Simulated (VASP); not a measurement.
# Li2BrCl: structure and properties in VASP, part 2 of 4

Aim: relax Li2BrCl, then compute properties on the relaxed cell. The cell is invented: it takes the structure of a Materials Project entry for Na2BrCl (space group 166 there), with some of its atoms replaced by other elements, volume scaled by an estimate. It may not be a known or stable phase.

VASP 6.6.1, plane waves and PAW; the level of theory is named at each step.

So far, gap on the k-mesh (eV): step 2 (rough relaxation of the start cell) 5.49. The relaxed cell has a = 3.701, c = 18.698 Å (conventional setting).

## (3) Full relaxation (r2SCAN-L)

Level of this step: r2SCAN-L; plane waves and PAW (Br, Cl, Li_sv); invented cell (VASP).

Properties are meant for the cell that this level of theory prefers, so cell and atoms are relaxed first (ISIF = 3) until forces and stress are small; EDIFFG sets the threshold.

Contents of INCAR:

```
SYSTEM = Li2BrCl
PREC = Accurate
ENCUT = 650
EDIFF = 1E-06
NELM = 100
ISMEAR = -1
SIGMA = 0.05
LREAL = .FALSE.
ALGO = Normal
METAGGA = R2SCANL
LASPH = .TRUE.
NBANDS = 16
LORBIT = 11
LWAVE = .FALSE.
LCHARG = .FALSE.
KPAR = 2
IBRION = 2
NSW = 60
ISIF = 3
EDIFFG = -0.01
```

Contents of POSCAR:

```
Li2BrCl
1.0
    1.8506769481      1.0684885677      6.2326873061
   -1.8506769481      1.0684885677      6.2326873061
    0.0000000000     -2.1369771355      6.2326873061
Br Cl Li
1 1 2
Direct
    0.5000000000      0.5000000000      0.5000000000
    0.0000000000      0.0000000000      0.0000000000
    0.2549741436      0.2549741436      0.2549741436
    0.7450258564      0.7450258564      0.7450258564
```

Contents of KPOINTS:

```
Automatic mesh
0
Gamma
7 7 7
0 0 0
```

The projector-augmented-wave data sets are Br, Cl and Li_sv (PBE family, release 64).

The run is started by

```console
$ mpirun -np 2 vasp_std
```

What it wrote:

```text
[banner, memory and clock lines left out]
running    2 mpi-ranks, on    1 nodes
 distrk:  each k-point on    1 cores,    2 groups
 distr:  one band on    1 cores,    1 groups

 POSCAR found type information on POSCAR BrClLi
 POSCAR found :  3 types and       4 ions
 [... a notice as in an earlier step ...]

 LDA part: xc-table for (None), standard interpolation
 POSCAR, INCAR and KPOINTS ok, starting setup
 FFT: planning ... GRIDC
 FFT: planning ... GRID_SOFT
 FFT: planning ... GRID
 WAVECAR not read
 entering main loop
       N       E                     dE             d eps       ncg     rms          rms(c)
DAV:   1     0.818017260560E+02    0.81802E+02   -0.10052E+04  1408   0.140E+03
DAV:   2    -0.481669016463E+02   -0.12997E+03   -0.12510E+03  1800   0.274E+02
DAV:   3    -0.614862827539E+02   -0.13319E+02   -0.13271E+02  2704   0.698E+01
DAV:   4    -0.618649436635E+02   -0.37866E+00   -0.37850E+00  1824   0.136E+01
DAV:   5    -0.618859978736E+02   -0.21054E-01   -0.21053E-01  2352   0.241E+00    0.290E+00
DAV:   6    -0.617450045195E+02    0.14099E+00   -0.49397E-01  1616   0.569E+00    0.185E+00
DAV:   7    -0.617598933257E+02   -0.14889E-01   -0.23216E-01  1792   0.451E+00    0.123E+00
DAV:   8    -0.617912401689E+02   -0.31347E-01   -0.10951E-01  1440   0.493E+00    0.150E-01
DAV:   9    -0.617933575302E+02   -0.21174E-02   -0.42763E-03  2088   0.863E-01    0.935E-02
DAV:  10    -0.617966099152E+02   -0.32524E-02   -0.99883E-03  1456   0.154E+00    0.466E-02
DAV:  11    -0.617971374926E+02   -0.52758E-03   -0.83842E-04  1776   0.453E-01    0.235E-02
DAV:  12    -0.617975991249E+02   -0.46163E-03   -0.15775E-03  1488   0.605E-01    0.639E-03
DAV:  13    -0.617976684314E+02   -0.69306E-04   -0.10332E-04  2064   0.157E-01    0.660E-03
DAV:  14    -0.617977425124E+02   -0.74081E-04   -0.23656E-04  1496   0.236E-01    0.312E-03
DAV:  15    -0.617977897893E+02   -0.47277E-04   -0.29533E-04  1456   0.271E-01    0.319E-03
DAV:  16    -0.617977975919E+02   -0.78026E-05   -0.25935E-05  1736   0.828E-02    0.101E-03
DAV:  17    -0.617978055361E+02   -0.79442E-05   -0.70348E-05  1472   0.135E-01    0.189E-03
DAV:  18    -0.617978078904E+02   -0.23543E-05   -0.13185E-05  1560   0.600E-02    0.551E-04
DAV:  19    -0.617978087496E+02   -0.85916E-06   -0.52008E-06  1616   0.372E-02
   1 F= -.61797809E+02 E0= -.61797809E+02  d E =-.617978E+02
 curvature:   0.00 expect dE= 0.000E+00 dE for cont linesearch  0.000E+00
 trial: gam= 0.00000 g(F)=  0.336E-02 g(S)=  0.240E-02 ort = 0.000E+00 (trialstep = 0.100E+01)
 search vector abs. value=  0.576E-02
 bond charge predicted
       N       E                     dE             d eps       ncg     rms          rms(c)
DAV:   1    -0.617905345290E+02    0.72734E-02   -0.90426E-01  1408   0.874E+00    0.337E-01
DAV:   2    -0.618009267066E+02   -0.10392E-01   -0.10880E-02  1920   0.105E+00    0.176E-01
DAV:   3    -0.618009611300E+02   -0.34423E-04   -0.35913E-03  1856   0.474E-01    0.814E-02
DAV:   4    -0.618010001107E+02   -0.38981E-04   -0.18367E-04  1936   0.110E-01    0.418E-02
DAV:   5    -0.618010586303E+02   -0.58520E-04   -0.99395E-05  1744   0.157E-01    0.674E-03
DAV:   6    -0.618010633504E+02   -0.47201E-05   -0.10813E-05  1888   0.456E-02    0.445E-03
DAV:   7    -0.618010664224E+02   -0.30721E-05   -0.67241E-06  1656   0.425E-02    0.204E-03
DAV:   8    -0.618010688536E+02   -0.24312E-05   -0.39682E-06  1584   0.338E-02    0.896E-04
DAV:   9    -0.618010698765E+02   -0.10229E-05   -0.46972E-06  1568   0.369E-02    0.405E-04
DAV:  10    -0.618010702278E+02   -0.35133E-06   -0.15710E-06  1496   0.215E-02
   2 F= -.61801070E+02 E0= -.61801070E+02  d E =-.326148E-02
[...]
3 F= -.61801121E+02 E0= -.61801121E+02  d E =-.331253E-02
[...]
4 F= -.61801124E+02 E0= -.61801124E+02  d E =-.331514E-02
[...]
5 F= -.61801254E+02 E0= -.61801254E+02  d E =-.130538E-03
[...]
6 F= -.61801319E+02 E0= -.61801319E+02  d E =-.194714E-03
[...]
7 F= -.61801320E+02 E0= -.61801320E+02  d E =-.195893E-03
[...]
8 F= -.61801364E+02 E0= -.61801364E+02  d E =-.446957E-04
 trial-energy change:   -0.000045  1 .order   -0.000031   -0.000041   -0.000021
 step:   1.5666(harm=  2.6698)  dis= 0.00127  next Energy=   -61.801366 (dE=-0.466E-04)
 bond charge predicted
       N       E                     dE             d eps       ncg     rms          rms(c)
DAV:   1    -0.618013623351E+02    0.23627E-05   -0.37105E-04  1408   0.177E-01    0.485E-03
DAV:   2    -0.618013667440E+02   -0.44088E-05   -0.53903E-06  1616   0.291E-02    0.261E-03
DAV:   3    -0.618013669439E+02   -0.19994E-06   -0.91407E-07  1440   0.110E-02
   9 F= -.61801367E+02 E0= -.61801367E+02  d E =-.471630E-04
 curvature:  -0.49 expect dE=-0.190E-05 dE for cont linesearch -0.521E-06
 trial: gam=-0.15180 g(F)=  0.176E-05 g(S)=  0.212E-05 ort = 0.615E-05 (trialstep = 0.138E+01)
 search vector abs. value=  0.283E-05
 reached required accuracy - stopping structural energy minimisation
```

Wall time 18 min (2 MPI ranks of AMD EPYC 7R43, shared host); peak memory 1.1 GiB.

From OUTCAR (step 3):

```text
  LATTYP: Found a trigonal (rhomboedric) cell.
 ALAT       =     6.5888590849
 COS(alpha) =     0.8422131567

The static configuration has the point symmetry D_3d.

 Found     44 irreducible k-points:

   k-points           NKPTS =     44   k-points in BZ     NKDIM =     44   number of bands    NBANDS=     16

   dimension x,y,z NGX =    56 NGY =   56 NGZ =   56
   dimension x,y,z NGXF=   112 NGYF=  112 NGZF=  112

   ENCUT  =  650.0 eV  47.77 Ry    6.91 a.u.  13.70 13.70 13.70*2*pi/ulx,y,z

   NELECT =      20.0000    total number of electrons

 E-fermi :   2.1318

 k-point     1 :       0.0000    0.0000    0.0000
  band No.  band energies     occupation
    ...
      6      -0.2947      2.00000
      7      -0.2947      2.00000
      8       0.3019      2.00000
      9       0.9536      2.00000
     10       0.9536      2.00000
     11       6.5843      0.00000
     12       7.3045      0.00000
     13       9.7866      0.00000
     14       9.7866      0.00000
     15      11.7236      0.00000
    ...

 k-point     2 :       0.1429   -0.0000   -0.0000
  band No.  band energies     occupation
    ...
      6      -0.7702      2.00000
      7      -0.3954      2.00000
      8       0.2379      2.00000
      9       0.2681      2.00000
     10       0.8018      2.00000
     11       7.1567      0.00000
     12       8.0756      0.00000
     13       9.7518      0.00000
     14      10.2085      0.00000
     15      11.1340      0.00000
    ...

  Total       -0.0091483     -0.0091483      0.0028414      0.0000000     -0.0000000      0.0000000
  in kB       -0.1989084     -0.1989083      0.0617805      0.0000000     -0.0000000      0.0000000
  external PRESSURE =      -0.1120121 kB  Pullay stress =       0.0000000 kB

  energy-cutoff  :      650.00
  volume of cell :       73.69
      direct lattice vectors                 reciprocal lattice vectors
     1.855124544  1.071056387  6.181038494     0.269523683  0.155609610  0.053928370
    -1.855124544  1.071056387  6.181038494    -0.269523683  0.155609610  0.053928370
    -0.000000000 -2.142112773  6.181038494     0.000000000 -0.311219220  0.053928370

 POSITION                                       TOTAL-FORCE (eV/Angst)
 -----------------------------------------------------------------------------------
     -0.00000     -0.00000      9.27156         0.000000      0.000000     -0.000000
      0.00000      0.00000      0.00000        -0.000000      0.000000     -0.000000
     -0.00000     -0.00000      4.71984        -0.000000     -0.000000      0.004272
     -0.00000     -0.00000     13.82327         0.000000      0.000000     -0.004272
 -----------------------------------------------------------------------------------
    total drift:                                0.000000     -0.000000      0.000000

  FREE ENERGIE OF THE ION-ELECTRON SYSTEM (eV)
  ---------------------------------------------------
  free  energy   TOTEN  =       -61.8013669439 eV

  energy  without entropy=      -61.8013669439  energy(sigma->0) =      -61.80136694

 total charge
# of ion       s       p       d       tot
------------------------------------------
    1        1.615   3.342   0.005   4.963
    2        1.596   3.597   0.000   5.193
    3        2.003   0.015   0.000   2.017
    4        2.003   0.015   0.000   2.017
--------------------------------------------------
tot          7.217   6.969   0.005  14.191

[... 2 parts as in an earlier step ...]

[... 7 further parts left out ...]
```

CONTCAR:

```
Li2BrCl
   1.00000000000000
     1.8551245441768629    1.0710563865716232    6.1810384942534533
    -1.8551245441768629    1.0710563865716232    6.1810384942534533
    -0.0000000000000000   -2.1421127732426544    6.1810384942533130
  Br              Cl              Li
     1     1     2
Direct
     0.5000000000000000    0.5000000000000000    0.5000000000000000
     0.0000000000000000    0.0000000000000000    0.0000000000000000
     0.2545333707927117    0.2545333707927117    0.2545333707927117
     0.7454666292072883    0.7454666292072883    0.7454666292072883
```

Relaxation path:

```csv
step,energy less that of the first step (eV),largest force (eV/Å),pressure (GPa),volume (Å³)
1,0.0000,0.1867,-0.31,73.95
2,-0.0033,0.0036,0.01,73.57
3,-0.0033,0.0092,0.06,73.52
4,-0.0033,0.0118,0.08,73.51
5,-0.0034,0.0112,0.03,73.60
6,-0.0035,0.0153,-0.02,73.71
7,-0.0035,0.0156,-0.03,73.73
8,-0.0036,0.0100,-0.01,73.69
9,-0.0036,0.0043,-0.01,73.69
```

```csv
"conventional cell, symmetrised",before,after,change
a (Å),3.701,3.710,+0.2 %
b (Å),3.701,3.710,+0.2 %
c (Å),18.698,18.543,-0.8 %
volume (Å³/atom),18.49,18.42,-0.4 %
```

The relaxed structure:

```xyz
4
Lattice="1.8551 1.0711 6.1810 -1.8551 1.0711 6.1810 0.0000 -2.1421 6.1810" Properties=species:S:1:pos:R:3 pbc="T T T"
Br    0.0000    0.0000    9.2716
Cl    0.0000    0.0000    0.0000
Li    0.0000    0.0000    4.7198
Li    0.0000    0.0000   13.8233
```

This step gave:

```
irreducible k-points            : 44
free energy (TOTEN)             : -61.8014 eV
Fermi energy                    : 2.132 eV
pressure                        : -0.01120 GPa
SCF cycles over all ionic steps : 62
gap on the k-mesh               : 5.631 eV
least direct gap on the k-mesh  : 5.631 eV
```

It ends with a largest force of 0.004 eV/Å and a pressure of -0.01 GPa.

[end of part 2 of 4]

[Lines on the potential files, build, host, timing and source positions are cut from VASP's logs without a mark.]

[Logs are printed without paths, hosts, clocks, repeated set-up lines and the standing remarks that a program may print on its own settings, such as how far it seeks lower states.]

[Hosts, paths, dates, database ids (printed as entryN), source tags and the programs' standing remarks are cut or masked in the printed files.]

[A measured line is paired with the nearest computed mode of its activity, which favours agreement.]

[In band tables of VASP the shares of atoms and orbitals are scaled to a sum of 1 inside the atoms' spheres.]
